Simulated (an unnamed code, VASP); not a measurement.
# Cu2O (Cuprite): VASP beside the unnamed code, part 3 of 3

Aim: how closely do two programs agree when they are given the same cell, functional and k mesh? The structure shown comes from an earlier run, which isn't shown and may have moved the atoms alone.

VASP 6.6.1 and the unnamed code.

So far: The structure; the unnamed code: elastic constants, PBEsol, pair 1; VASP: elastic constants, PBEsol, pair 1; Comparison.

## 5. The unnamed code: elastic constants, PBEsol, pair 2

Level of this step: the unnamed code beside VASP: Kohn-Sham DFT, plane waves, PBEsol (unnamed code).

Elastic constants are differences of stresses under small strains, so they test the stress and the mesh. The cell compared in this pair holds 75.38 Å³, against 76.68 Å³ for the pair before.

The structure shown comes from an earlier run, which isn't shown and may have moved the atoms alone.

File input.yaml:

```yaml
crystal:
  lattice:
    - [4.2243612568, 0.0, 0.0]
    - [0.0, 4.2243612568, 0.0]
    - [0.0, 0.0, 4.2243612568]
  atoms:
    - { symbol: Cu, position: [0.25, 0.25, 0.25] }
    - { symbol: Cu, position: [0.25, 0.75, 0.75] }
    - { symbol: Cu, position: [0.75, 0.75, 0.25] }
    - { symbol: Cu, position: [0.75, 0.25, 0.75] }
    - { symbol: O, position: [0.0, 0.0, 0.0] }
    - { symbol: O, position: [0.5, 0.5, 0.5] }
kpoints:
  mp_grid: { grid: [4, 4, 4] }
hamiltonian:
  xc: pbesol
scf:
  occupations: { method: gaussian, width: 0.02 }
output:
  forces: true
  stress: true
  eigenvalues: true
elastic:
  mode: relaxed_ion
  stencil: two_point
```

Launch:

```sh
> dft run input.yaml --threads 4 --pin off --max-ram 16384MiB --backend cpu --events-out ev --progress --plain --runs-dir out
```

Numbers of over 12 decimals in the logs are rounded to 6 here.

The log of the run:

```text
[...]
Crystal: 6 atoms, lattice volume = 75.385 Å³
Basis set: ecut = 420 eV, 1419 PW (Γ), exchange–correlation on 60×60×60 points (8 copies of the dense FFT grid, shifted against one another)
Bands: 53, of which v1, the nominal top of the filled ones, is band 44 counted from 1 (43 counted from 0)
Symmetry: 48 space group operations
[...]
k-points: 10 of 64
[...]
2.000e-3       0.2847      -27473.9296251       9   15378   1498   relax 0 steps, max|allowed force component| 1.39e-17 eV/Å
[...]
δ    σ_23 (GPa)             F (eV)   n_scf  n_hpsi   n_pw
    -2.000e-3      -0.0083      -27473.9297879      10   18395   1492   relax 3 steps, max|allowed force component| 6.43e-7 eV/Å
     2.000e-3       0.0083      -27473.9297879      10   18467   1492   relax 2 steps, max|allowed force component| 1.89e-7 eV/Å
[key lines of the parts left out:]
SCF converged after 14 iterations
Free energy (F): -27473.929987 eV
Fermi energy:    11.559576 eV
P = ⅓ Tr σ = -0.0016 GPa (-0.016 kbar)
```

The job ended after 18 s (4 threads of Arm Neoverse V1, shared host; peak memory 0.45 GiB).

## 6. VASP: elastic constants, PBEsol, pair 2

The same cell, functional, mesh and smearing now go to VASP, with its own data sets.

File INCAR:

```
SYSTEM = Cu2O
PREC = Accurate
ENCUT = 600
EDIFF = 1E-08
NELM = 120
ISMEAR = 0
SIGMA = 0.02
LREAL = .FALSE.
ALGO = Normal
GGA = PS
NBANDS = 34
LASPH = .TRUE.
LORBIT = 11
LWAVE = .FALSE.
LCHARG = .FALSE.
ISIF = 3
IBRION = 6
NFREE = 2
POTIM = 0.015
NSW = 1
GGA_COMPAT = .FALSE.
EFERMI = MIDGAP
KPAR = 2
```

File POSCAR:

```
Cu2O
1.0
    4.2243612568      0.0000000000      0.0000000000
    0.0000000000      4.2243612568      0.0000000000
    0.0000000000      0.0000000000      4.2243612568
Cu O
4 2
Direct
    0.2500000000      0.2500000000      0.2500000000
    0.2500000000      0.7500000000      0.7500000000
    0.7500000000      0.7500000000      0.2500000000
    0.7500000000      0.2500000000      0.7500000000
    0.0000000000      0.0000000000      0.0000000000
    0.5000000000      0.5000000000      0.5000000000
```

File KPOINTS:

```
Automatic mesh
0
Gamma
4 4 4
0 0 0
```

Potentials, in the order of the species: Cu and O (PBE family, release 64).

Launch:

```sh
> mpirun -np 2 vasp_std
```

The log of the run:

```text
[banner, memory and clock lines left out]
running    2 mpi-ranks, on    1 nodes
[...]
[... a notice as in an earlier step ...]

 LDA part: xc-table for (Slater+PW92), standard interpolation
 POSCAR, INCAR and KPOINTS ok, starting setup
[...]
entering main loop
       N       E                     dE             d eps       ncg     rms          rms(c)
DAV:   1     0.553797550289E+03    0.55380E+03   -0.27896E+04   680   0.290E+03
DAV:   2     0.606062663774E+02   -0.49319E+03   -0.47768E+03   688   0.501E+02
DAV:   3    -0.303823996595E+02   -0.90989E+02   -0.87602E+02   944   0.237E+02
DAV:   4    -0.362135089223E+02   -0.58311E+01   -0.57543E+01  1006   0.669E+01
[...]
DAV:  15    -0.299553920902E+02    0.31160E-06   -0.14237E-06  1020   0.184E-02    0.259E-03
DAV:  16    -0.299553920549E+02    0.35304E-07   -0.53227E-07   940   0.550E-03    0.318E-04
DAV:  17    -0.299553920648E+02   -0.99035E-08   -0.41880E-08   616   0.183E-03
   1 F= -.29955392E+02 E0= -.29955392E+02  d E =-.529043E-89
[... from here on, the cycles between the ionic steps are left out ...]
   2 F= -.29953624E+02 E0= -.29953624E+02  d E =-.681072E-75
  11 F= -.29951351E+02 E0= -.29951351E+02  d E =-.249214E-86
  12 F= -.29951351E+02 E0= -.29951351E+02  d E =-.249532E-86
  13 F= -.29951351E+02 E0= -.29951351E+02  d E =-.245935E-86
  14 F= -.29954254E+02 E0= -.29954254E+02  d E =-.558841E-89
  15 F= -.29954254E+02 E0= -.29954254E+02  d E =-.558750E-89
  16 F= -.29953328E+02 E0= -.29953328E+02  d E =-.544547E-89
  17 F= -.29953328E+02 E0= -.29953328E+02  d E =-.545056E-89
 Finite differences progress:
  Degree of freedom:   8/  8
  Displacement:        2/  2
  Total:              16/ 16
```

From OUTCAR (step 6):

```text
  Total        0.3783489      0.3862848      0.3862848      0.0000000     -0.2581755     -0.0000000
  in kB        8.0411815      8.2098459      8.2098459      0.0000000     -5.4870937     -0.0000000
  external PRESSURE =       8.1536245 kB  Pullay stress =       0.0000000 kB

[... 3 further parts left out ...]
[key lines of the parts left out:]
E-fermi :   5.1825
```

Levels, forces or a CONTCAR printed for this step are those of its last displaced cell, not of the structure at rest.

## 7. Side by side

What differs besides the data sets and the points named for the pairs above, as far as they apply: the data sets hold 88 valence electrons in the unnamed code (on its default PAW (the set named soft_2) files) and 56 in VASP. Total energies have different zeros and are not compared.

Compared:

```
 quantity  unnamed  VASP  difference
C11 (GPa)   142.5  142.3     +0.19 %
C22 (GPa)   142.5  142.3     +0.19 %
C33 (GPa)   142.5  142.3     +0.19 %
C12 (GPa)   125.3  127.4     -1.67 %
C13 (GPa)   125.3  127.4     -1.67 %
C23 (GPa)   125.3  127.4     -1.67 %
C44 (GPa)     4.1    2.5    +65.02 %
C55 (GPa)     4.1    2.5    +65.02 %
C66 (GPa)     4.1    2.5    +65.02 %
```

## 8. Summary of results

| Quantity | Value |
| --- | --- |
| difference in C44 (elastic constants, PBEsol, pair 1) | 22 % |
| difference in C44 (elastic constants, PBEsol, pair 2) | 65 % |

The difference in C44 is 65 % (elastic constants, PBEsol, pair 2), beyond the 5 % picked in this series as the mark of a large difference. The data sets hold unlike numbers of valence electrons (88 in the unnamed code and 56 in VASP), so part of the differences may come from the potentials. How closely two codes agree says nothing of how well the functional describes the real material.

[Lines on the potential files, build, host, timing and source positions are cut from VASP's logs without a mark.]

[Logs are printed without paths, hosts, clocks, repeated set-up lines and the standing remarks that a program may print on its own settings, such as how far it seeks lower states.]

[Hosts, paths, dates, database ids (printed as entryN), source tags and the programs' standing remarks are cut or masked in the printed files.]

[VASP runs that did not converge can be left out without a line of their own.]
